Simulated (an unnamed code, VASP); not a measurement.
**ScCu (Pm-3m): VASP beside the unnamed code**

Aim: how closely do two programs agree when they are given the same cell, functional and k mesh? The cell is taken from a series of runs on this material, whose earlier steps may have relaxed, scaled, displaced or heated it; both programs get it as it stands.

Calculated with the unnamed code; plane waves, with VASP 6.6.1 beside it; PBEsol.

### Step 1. The structure

It takes space group Pm-3m (No. 221, cubic). Conventional cell: a = 3.241 Å, b = 3.241 Å, c = 3.241 Å, α = 90.00°, β = 90.00°, γ = 90.00°. Sc has 8 Cu at 2.81 Å nearest. Nearest to Cu lie 8 Sc at 2.81 Å. Farther neighbours are not listed.

### Step 2. The unnamed code: relaxation of cell and atoms, PBEsol

The unnamed code runs on its default PAW (the set named soft_2) files.

The relaxed volume is the usual yardstick between codes: in a stiff, nearly cubic crystal its relative difference is about their pressure difference at one cell divided by the bulk modulus.

Contents of input.yaml:

```yaml
crystal:
  lattice:
    - [3.2408681, 0.0, 0.0]
    - [0.0, 3.2408681, 0.0]
    - [0.0, 0.0, 3.2408681]
  atoms:
    - { symbol: Sc, position: [0.5, 0.5, 0.5] }
    - { symbol: Cu, position: [0.0, 0.0, 0.0] }
basis:
  ecutwfc: 420
  xc_grid: 2
hamiltonian:
  xc: pbesol
kpoints:
  mp_grid: { grid: [12, 12, 12] }
scf:
  occupations: { method: fermi_dirac, width: 0.05 }
  max_iter: 150
output:
  forces: true
  stress: true
relax:
  f_tol: 0.01
  max_steps: 60
  cell: {}
checkpoint:
  write: "../pbesol.run"
  compress: false
  write_wavefunctions: false
  write_every: 100000
```

On the command line:

```bash
$ dft run input.yaml --threads 1 --pin off --max-ram 2355MiB --backend cpu --events-out ev --progress --plain --runs-dir out
```

Numbers of over 12 decimals in the logs are rounded to 6 here.

Output:

```text
Engine: dft, aarch64-unknown-linux-gnu
Pseudopotentials: kind: paw
Pseudopotential: Sc, paw, valence charge 11, recommended cutoff 420 eV (normal), Sc.paw
Pseudopotential: Cu, paw, valence charge 19, recommended cutoff 420 eV (normal), Cu.paw
Functional definition: PBEsol
  exchange = pbesol_x
  correlation = pbesol_c
Crystal: 2 atoms, lattice volume = 34.040 Å³
Basis set: ecut = 420 eV, 691 PW (Γ), exchange–correlation on 48×48×48 points (8 copies of the dense FFT grid, shifted against one another)
Bands: 19, of which v1, the nominal top of the filled ones, is band 15 counted from 1 (14 counted from 0)
Symmetry: 48 space group operations
Space group: Pm-3m (ITA 221), of the structure as read, at distance tolerance 3.2e-5 Å
k-points: 84 of 1728
Non-local potential: Sc, projectors of the file, l = 0: 3, l = 1: 2, l = 2: 3, l = 3: 1
Non-local potential: Cu, projectors of the file, l = 0: 3, l = 1: 2, l = 2: 3, l = 3: 1
PAW form: soft (Blöchl's): semilocal exchange-correlation on the pseudo side does not see the compensation charge
PAW frozen core: Sc, regenerated for the run's functional, and the local potential with it (the file was generated under x = pbe(κ = 0.804, μ = 0.219515), c = pbe(β = 0.066725))
PAW frozen core: Cu, regenerated for the run's functional, and the local potential with it (the file was generated under x = pbe(κ = 0.804, μ = 0.219515), c = pbe(β = 0.066725))
PAW one-centre angular grid: Sc, 590 points (default); XC on 64 Gauss nodes
PAW one-centre angular grid: Cu, 590 points (default); XC on 64 Gauss nodes
Initial density: superposition of atomic densities (neutral atoms: chi_scale 0, normalization atom), corrected by the library's trained network
Initial wavefunctions: pseudopotential atomic-orbital guess
Functional: x = pbesol(κ = 0.804, μ = 0.123457), c = pbesol(β = 0.046)
SCF iter   1: F=—  HF=-8700.694839 eV  |F-HF|=—  |Δ(HF+E_count)|=         —  Δρ=1.46e-2  dr2=4.39e-2  ethr=1.77e-3  ⟨swp⟩=3.2  Hψ=6090  notcnv=0
preconditioner: auto → none  [insulator: Δε(μ)=0.119 eV  Ē_g=12.366 eV  σ=0.050 eV  W_gap=0.51  n_scr=6 (ndim 8)  ℏωp=28.5 eV  f_vac=0.000  D(μ)=0.78/eV (n_scr^D=6)  ε∞_Penn≈6.3]
SCF iter   2: F=—  HF=-8700.685646 eV  |F-HF|=—  |Δ(HF+E_count)|=   9.19e-3  Δρ=3.14e-3  dr2=1.71e-3  ethr=1.46e-4  ⟨swp⟩=2.0  Hψ=3141  notcnv=0
SCF iter   3: F=—  HF=-8700.684935 eV  |F-HF|=—  |Δ(HF+E_count)|=   7.10e-4  Δρ=7.00e-4  dr2=9.89e-5  ethr=5.71e-6  ⟨swp⟩=2.0  Hψ=2677  notcnv=0
SCF iter   4: F=—  HF=-8700.684938 eV  |F-HF|=—  |Δ(HF+E_count)|=   2.15e-6  Δρ=1.16e-4  dr2=2.42e-6  ethr=3.30e-7  ⟨swp⟩=1.4  Hψ=1834  notcnv=0
iter 5 did not close the SCF: its close was put off for the readings that it lacked (scf_convergence_deferred on its scf_iter line)
SCF iter   5: F=-8700.684948 eV  HF=-8700.684948 eV  |F-HF|=8.51e-9  |Δ(HF+E_count)|=   1.06e-5  Δρ=8.26e-6  dr2=5.79e-9  ethr=8.06e-9  ⟨swp⟩=2.5  Hψ=2481  notcnv=0
SCF iter   6: F=-8700.684948 eV  HF=-8700.684948 eV  |F-HF|=1.64e-10  |Δ(HF+E_count)|=   9.90e-9  Δρ=6.83e-7  dr2=1.16e-10  ethr=1.93e-11  ⟨swp⟩=1.7  Hψ=4982  notcnv=0
SCF 1 converged in 6 iterations: F = -8700.684948 eV  dr2 = 1.16e-10
  greatest PAW one-centre occupation: 1.000 electrons in one spin orbital (limit 2), on the Cu atom at site 1 (counted from 0), in its partial waves of l = 0
relax step   1: F+E_penalty+E_count = -8700.68494825 eV  Δ(F+E_penalty+E_count) = +0.000e0 eV  max|allowed force component| = 8.020e-29 eV/Å  Δτ_max = 0.0000 Å  P = -2.787 GPa  Ω = 34.040 Å³  (6 SCF iters, dr2 threshold 1.00e-7 eV, accepted)
[...]
relax step   2: F+E_penalty+E_count = -8700.69108684 eV  Δ(F+E_penalty+E_count) = -6.139e-3 eV  max|allowed force component| = 1.348e-30 eV/Å  Δτ_max = 0.0000 Å  P = +1.805 GPa  Ω = 32.454 Å³  energy of the carried Pulay correction = +3.281e-4 eV  (6 SCF iters, dr2 threshold 2.00e-7 eV, accepted)
[...]
relax step   3: F+E_penalty+E_count = -8700.69415163 eV  Δ(F+E_penalty+E_count) = -3.065e-3 eV  max|allowed force component| = 7.757e-30 eV/Å  Δτ_max = 0.0000 Å  P = -0.085 GPa  Ω = 33.059 Å³  energy of the carried Pulay correction = +2.010e-4 eV  (6 SCF iters, dr2 threshold 2.00e-7 eV, accepted)
[...]
relax step   4: F+E_penalty+E_count = -8700.69416495 eV  Δ(F+E_penalty+E_count) = -1.332e-5 eV  max|allowed force component| = 6.771e-30 eV/Å  Δτ_max = 0.0000 Å  P = -0.002 GPa  Ω = 33.031 Å³  energy of the carried Pulay correction = +2.068e-4 eV  (6 SCF iters, dr2 threshold 1.80e-8 eV, accepted)
[...]
relax step   5: F+E_penalty+E_count = -8700.69395272 eV  Δ(F+E_penalty+E_count) = +2.122e-4 eV  max|allowed force component| = 2.728e-30 eV/Å  Δτ_max = 0.0000 Å  P = +0.002 GPa  Ω = 33.031 Å³  stress off target by 1.66e-3 GPa  SCF on the basis re-selected at this cell (its energy is not comparable with the rows above)  (6 SCF iters)
basis re-selected at this cell: Δ(F+E_penalty+E_count) = +2.122e-4 eV, ΔP = +0.004 GPa vs the last step (what re-selecting the basis moved, of the pressure what is left beyond the Pulay correction that the steps carried, after the strain that the cell walked since its last selection, with what the two solves' SCF thresholds leave and, on support functions, any second-order correction that the steps lacked; it is no m [...]
SCF converged after 6 iterations
Free energy (F): -8700.693953 eV
Harris-Foulkes:  -8700.693953 eV  (|F-HF|=3.64e-12)
Internal energy: -8700.686797 eV  (E = F + TS)
E sigma→0 (E₀):  -8700.690375 eV
Entropy (-TS):   -0.007156 eV (-3.578 meV/atom)
Fermi energy:    13.183175 eV
--- Per-component energies (eV) ---
  E_band       = -561.973842
  E_kinetic    = 561.851910
  E_local      = -5537.718723  (includes V_loc(G=0)·N_el)
  E_nonlocal   = 469.709969
  E_hartree    = 2373.596653
  E_xc         = -193.362946
  E_vxc        = -245.255661  (∫ρ·V_xc dr)
  E_paw        = -2554.132440  (= ΣΔE_a)
  E_vpaw       = -557.754933  (= ΣTr[D̂ρ^β])
  E_aug_tail   = 0.000285  (compensation charges beyond the density's cutoff)
  E_ewald      = -3820.966732
  E_core_change = 0.335227  (= ΣΔE_core)
  E_smearing   = -0.007156  (= −TS)
  E_closure    = 0.000000  (closes the sum)
  Σ components = -8700.693953   (vs F -8700.693953, Δ=0.00e0)
--- Forces (eV/Å), atoms counted from 1 ---
  atom   1  Sc     0.00000000     0.00000000    -0.00000000
  atom   2  Cu    -0.00000000     0.00000000    -0.00000000
  max |Σ_I F_I| component: 5.06e-30 eV/Å
--- Stress (GPa, compression-positive) ---
        0.001663       0.000000       0.000000
        0.000000       0.001663      -0.000000
        0.000000      -0.000000       0.001663
  P = ⅓ Tr σ = 0.0017 GPa (0.017 kbar)
--- Relaxed structure (4 steps of the walk, 4 accepted, 1 SCFs on fresh bases) ---
  F+E_penalty+E_count = -8700.69395272 eV   max|allowed force component| = 2.728e-30 eV/Å   (the final SCF, on the basis selected at the relaxed cell)
  cell:  # Å, volume = 33.0314 Å³
    - [3.208550, 0, 0]
    - [0, 3.208550, 0]
    - [0, 0.0, 3.208550]
  atoms:
    - { symbol: Sc, position: [0.5, 0.5, 0.5] }
    - { symbol: Cu, position: [0, 0, 0] }
```

Elapsed: 14 s, on 1 thread of Arm Neoverse V1, shared host.

### Step 3. VASP: relaxation of cell and atoms, PBEsol

The same cell, functional, mesh and smearing now go to VASP, with its own data sets.

Lines of VASP's logs that name or quote its potential files are left out.

Contents of INCAR:

```
SYSTEM = ScCu
ALGO = Normal
EDIFF = 1E-6
EDIFFG = -0.01
ENCUT = 600
GGA = PS
IBRION = 2
ISIF = 3
ISMEAR = -1
LASPH = .True.
LCHARG = .False.
LREAL = .False.
LWAVE = .False.
NELM = 100
NSW = 80
PREC = Accurate
SIGMA = 0.05
```

Contents of POSCAR:

```
ScCu
1.0
    3.2408681000      0.0000000000      0.0000000000
    0.0000000000      3.2408681000      0.0000000000
    0.0000000000      0.0000000000      3.2408681000
Sc Cu
1 1
Direct
    0.5000000000      0.5000000000      0.5000000000
    0.0000000000      0.0000000000      0.0000000000
```

Contents of KPOINTS:

```
k-points
0
Gamma
  12 12 12
  0 0 0
```

Potentials, in the order of the species: Sc_sv and Cu (PBE family, release 64).

On the command line:

```bash
$ mpirun -np 1 vasp_std > vasp.out
```

Output:

```text
[banner, memory and clock lines left out]
POSCAR found type information on POSCAR ScCu
 POSCAR found :  2 types and       2 ions
|                                                                             |
|                                                                             |
|     You enforced a specific xc type in the INCAR file but a different       |
|     [... a line on the potential file left out ...]
|     I HOPE YOU KNOW WHAT YOU ARE DOING!                                     |
|                                                                             |

 LDA part: xc-table for (Slater+PW92), standard interpolation
 POSCAR, INCAR and KPOINTS ok, starting setup
 FFT: planning ... GRIDC
 FFT: planning ... GRID_SOFT
 FFT: planning ... GRID
 WAVECAR not read
 entering main loop
N       E                     dE             d eps       ncg     rms          rms(c)
DAV:   1     0.230869367125E+03    0.23087E+03   -0.12359E+04  2544   0.223E+03
DAV:   2    -0.339005250185E+01   -0.23426E+03   -0.23075E+03  2591   0.504E+02
DAV:   3    -0.135704876213E+02   -0.10180E+02   -0.99716E+01  3998   0.147E+02
DAV:   4    -0.137048548528E+02   -0.13437E+00   -0.13413E+00  3283   0.143E+01
DAV:   5    -0.137074195600E+02   -0.25647E-02   -0.25646E-02  4042   0.187E+00    0.129E+01
DAV:   6    -0.133621268049E+02    0.34529E+00   -0.30840E+01  2552   0.130E+02    0.820E+00
DAV:   7    -0.114891778840E+02    0.18729E+01   -0.79456E+00  3577   0.597E+01    0.121E+00
DAV:   8    -0.114717499224E+02    0.17428E-01   -0.47049E-01  4237   0.809E+00    0.142E+00
DAV:   9    -0.114543726308E+02    0.17377E-01   -0.27148E-01  3722   0.121E+01    0.722E-01
DAV:  10    -0.114433224948E+02    0.11050E-01   -0.58504E-02  3704   0.563E+00    0.953E-02
DAV:  11    -0.114432982287E+02    0.24266E-04   -0.20250E-03  3492   0.993E-01    0.460E-02
DAV:  12    -0.114432847737E+02    0.13455E-04   -0.31443E-04  3942   0.400E-01    0.182E-02
DAV:  13    -0.114432797178E+02    0.50559E-05   -0.24631E-05  4144   0.110E-01    0.206E-03
DAV:  14    -0.114432797638E+02   -0.46045E-07   -0.84731E-07  1515   0.956E-03
   1 F= -.11443280E+02 E0= -.11439424E+02  d E =-.114433E+02
[...]
2 F= -.11448330E+02 E0= -.11444751E+02  d E =-.505004E-02
[...]
3 F= -.11449712E+02 E0= -.11446051E+02  d E =-.643182E-02
[...]
4 F= -.11449607E+02 E0= -.11445972E+02  d E =-.632733E-02
       N       E                     dE             d eps       ncg     rms          rms(c)
DAV:   1    -0.114507143287E+02   -0.11071E-02   -0.20036E-02  2583   0.302E+00    0.266E-01
DAV:   2    -0.114508156498E+02   -0.10132E-03   -0.15182E-02  2742   0.297E+00    0.239E-01
DAV:   3    -0.114497248690E+02    0.10908E-02   -0.54615E-03  3051   0.183E+00    0.550E-02
DAV:   4    -0.114496972580E+02    0.27611E-04   -0.25899E-04  4009   0.230E-01    0.260E-02
DAV:   5    -0.114496884063E+02    0.88517E-05   -0.52331E-05  4153   0.139E-01    0.827E-03
DAV:   6    -0.114496864185E+02    0.19877E-05   -0.66180E-06  3494   0.375E-02    0.188E-03
DAV:   7    -0.114496864148E+02    0.37680E-08   -0.96834E-08  1274   0.554E-03
   5 F= -.11449686E+02 E0= -.11446039E+02  d E =-.640665E-02
[... lines that VASP prints between these steps are left out, but for these:]
 ZBRENT: interpolating
 ZBRENT: interpolating
 reached required accuracy - stopping structural energy minimisation
```

From OUTCAR (step 3):

```text
 ion  position               nearest neighbor table
   1  0.500  0.500  0.500-   2 2.81   2 2.81   2 2.81   2 2.81   2 2.81   2 2.81   2 2.81   2 2.81

   2  0.000  0.000  0.000-   1 2.81   1 2.81   1 2.81   1 2.81   1 2.81   1 2.81   1 2.81   1 2.81

----------------------------------------------------------------------------------------

  volume of cell :      34.0396

  direct lattice vectors                    reciprocal lattice vectors
     3.240868100  0.000000000  0.000000000     0.308559302  0.000000000  0.000000000
     0.000000000  3.240868100  0.000000000     0.000000000  0.308559302  0.000000000
     0.000000000  0.000000000  3.240868100     0.000000000  0.000000000  0.308559302

 Following reciprocal coordinates:
            Coordinates               Weight
  0.000000  0.000000  0.000000      1.000000
  0.083333  0.000000  0.000000      6.000000
  0.166667  0.000000  0.000000      6.000000
  0.250000  0.000000  0.000000      6.000000
  0.333333  0.000000  0.000000      6.000000
  0.416667  0.000000  0.000000      6.000000
  0.500000  0.000000  0.000000      3.000000
  0.083333  0.083333  0.000000     12.000000
  0.166667  0.083333  0.000000     24.000000
  0.250000  0.083333  0.000000     24.000000
  0.333333  0.083333  0.000000     24.000000
  0.416667  0.083333  0.000000     24.000000
  0.500000  0.083333  0.000000     12.000000
  0.166667  0.166667  0.000000     12.000000
  0.250000  0.166667  0.000000     24.000000
  0.333333  0.166667  0.000000     24.000000
  0.416667  0.166667  0.000000     24.000000
  0.500000  0.166667  0.000000     12.000000
  0.250000  0.250000  0.000000     12.000000
  0.333333  0.250000  0.000000     24.000000
  0.416667  0.250000  0.000000     24.000000
  0.500000  0.250000  0.000000     12.000000
  0.333333  0.333333  0.000000     12.000000
  0.416667  0.333333  0.000000     24.000000
 [... further k-points ...]
   k-points           NKPTS =     84   k-points in BZ     NKDIM =     84   number of bands    NBANDS=     15
[...]
15       8.9121      0.00000

 k-point    12 :       0.4167    0.0833    0.0000
  band No.  band energies     occupation
      1     -43.6324      2.00000
      2     -22.5131      2.00000
      3     -22.2563      2.00000
      4     -22.2372      2.00000
      5       0.9876      2.00000
      6       2.1309      2.00000
      7       2.1958      2.00000
      8       2.5060      2.00000
      9       2.6074      2.00000
     10       2.6949      2.00000
     11       4.1626      2.00000
     12       6.0827      0.00128
     13       7.1946      0.00000
     14       7.3131      0.00000
     15       8.8999      0.00000

 k-point    13 :       0.5000    0.0833    0.0000
  band No.  band energies     occupation
      1     -43.6307      2.00000
      2     -22.5309      2.00000
      3     -22.2547      2.00000
      4     -22.2357      2.00000
      5       1.3566      2.00000
      6       2.1727      2.00000
      7       2.1878      2.00000
      8       2.4995      2.00000
      9       2.6979      2.00000
     10       2.7667      2.00000
     11       3.5897      2.00000
     12       6.0712      0.00161
     13       7.1188      0.00000
     14       7.2325      0.00000
     15       8.8954      0.00000

 k-point    14 :       0.1667    0.1667    0.0000
  band No.  band energies     occupation
      1     -43.6457      2.00000
      2     -22.3269      2.00000
      3     -22.3186      2.00000
      4     -22.2486      2.00000
      5      -0.6396      2.00000
      6       1.9016      2.00000
      7       1.9723      2.00000
      8       2.5454      2.00000
      9       2.5561      2.00000
     10       2.6600      2.00000
     11       6.1494      0.00034
     12       6.2145      0.00009
     13       7.6843      0.00000
     14       8.1825      0.00000
     15       8.8372      0.00000

 [... further k-points ...]

------------------------ aborting loop because EDIFF is reached ----------------------------------------

  FORCE on cell =-STRESS in cart. coord.  units (eV):
  Direction    XX          YY          ZZ          XY          YZ          ZX
  --------------------------------------------------------------------------------------
  augment   122.72437   122.72437   122.72437     0.00000    -0.00000     0.00000
  -------------------------------------------------------------------------------------
  Total        0.0186185      0.0186185      0.0186185     -0.0000000      0.0000000      0.0000000
  in kB        0.9003041      0.9003041      0.9003041     -0.0000000      0.0000000      0.0000000
  external PRESSURE =       0.9003041 kB  Pullay stress =       0.0000000 kB

 VOLUME and BASIS-vectors are now :
 -----------------------------------------------------------------------------
  energy-cutoff  :      600.00
  volume of cell :       33.13
      direct lattice vectors                 reciprocal lattice vectors
     3.211848747 -0.000000000 -0.000000000     0.311347164 -0.000000000 -0.000000000
     0.000000000  3.211848747 -0.000000000     0.000000000  0.311347164  0.000000000
     0.000000000 -0.000000000  3.211848747     0.000000000  0.000000000  0.311347164

 POSITION                                       TOTAL-FORCE (eV/Angst)
 -----------------------------------------------------------------------------------
      1.60592      1.60592      1.60592         0.000000     -0.000000      0.000000
      0.00000      0.00000      0.00000        -0.000000      0.000000      0.000000
 -----------------------------------------------------------------------------------
    total drift:                               -0.000000      0.000000      0.000000

  FREE ENERGIE OF THE ION-ELECTRON SYSTEM (eV)
  ---------------------------------------------------
  free  energy   TOTEN  =       -11.4496864148 eV

  energy  without entropy=      -11.4423914913  energy(sigma->0) =      -11.44603895

 reached required accuracy - stopping structural energy minimisation

[... 10 further parts left out ...]
```

CONTCAR:

```
ScCu
   1.00000000000000
     3.2118487470118322   -0.0000000000000000   -0.0000000000000000
     0.0000000000000000    3.2118487470118322   -0.0000000000000000
     0.0000000000000000   -0.0000000000000000    3.2118487470118322
  Sc              Cu
     1     1
Direct
     0.5000000000000000    0.5000000000000000    0.5000000000000000
     0.0000000000000000    0.0000000000000000    0.0000000000000000
```

### Step 4. Side by side

Known differences besides the potentials themselves: the data sets hold 30 valence electrons in the unnamed code (on its default PAW (the set named soft_2) files) and 22 in VASP; the cutoff is 420 eV in the unnamed code and 600 eV in VASP; the unnamed code makes its cores anew for this functional, VASP keeps those of its PBE data sets; the unnamed code adds a Pulay correction to the stress that steers its cell, VASP none. Total energies have different zeros and are not compared.

Compared:

| quantity | unnamed code | VASP | difference |
| --- | --- | --- | --- |
| volume (Å³) | 33.03 | 33.13 | -0.31 % |
| edge a after relaxation, in the typed setting (Å) | 3.208 | 3.212 | -0.10 % |

### Step 5. Results

```json
{
  "difference in volume (relaxation of cell and atoms, PBEsol)": "-0.31 %"
}
```

The difference in volume is -0.31 % (relaxation of cell and atoms, PBEsol), within the 1.2 % picked in this series as the mark of a large difference, as far as the stopping tolerances let one tell. The data sets hold unlike numbers of valence electrons (30 in the unnamed code and 22 in VASP), so part of the differences may come from the potentials. How closely two codes agree says nothing of how well the functional describes the real material.

[Lines on the potential files, build, host, timing and source positions are cut from VASP's logs without a mark.]

[Logs are printed without paths, hosts, clocks, repeated set-up lines and the standing remarks that a program may print on its own settings, such as how far it seeks lower states.]

[Hosts, paths, dates, database ids (printed as entryN), source tags and the programs' standing remarks are cut or masked in the printed files.]

[VASP runs that did not converge can be left out without a line of their own.]
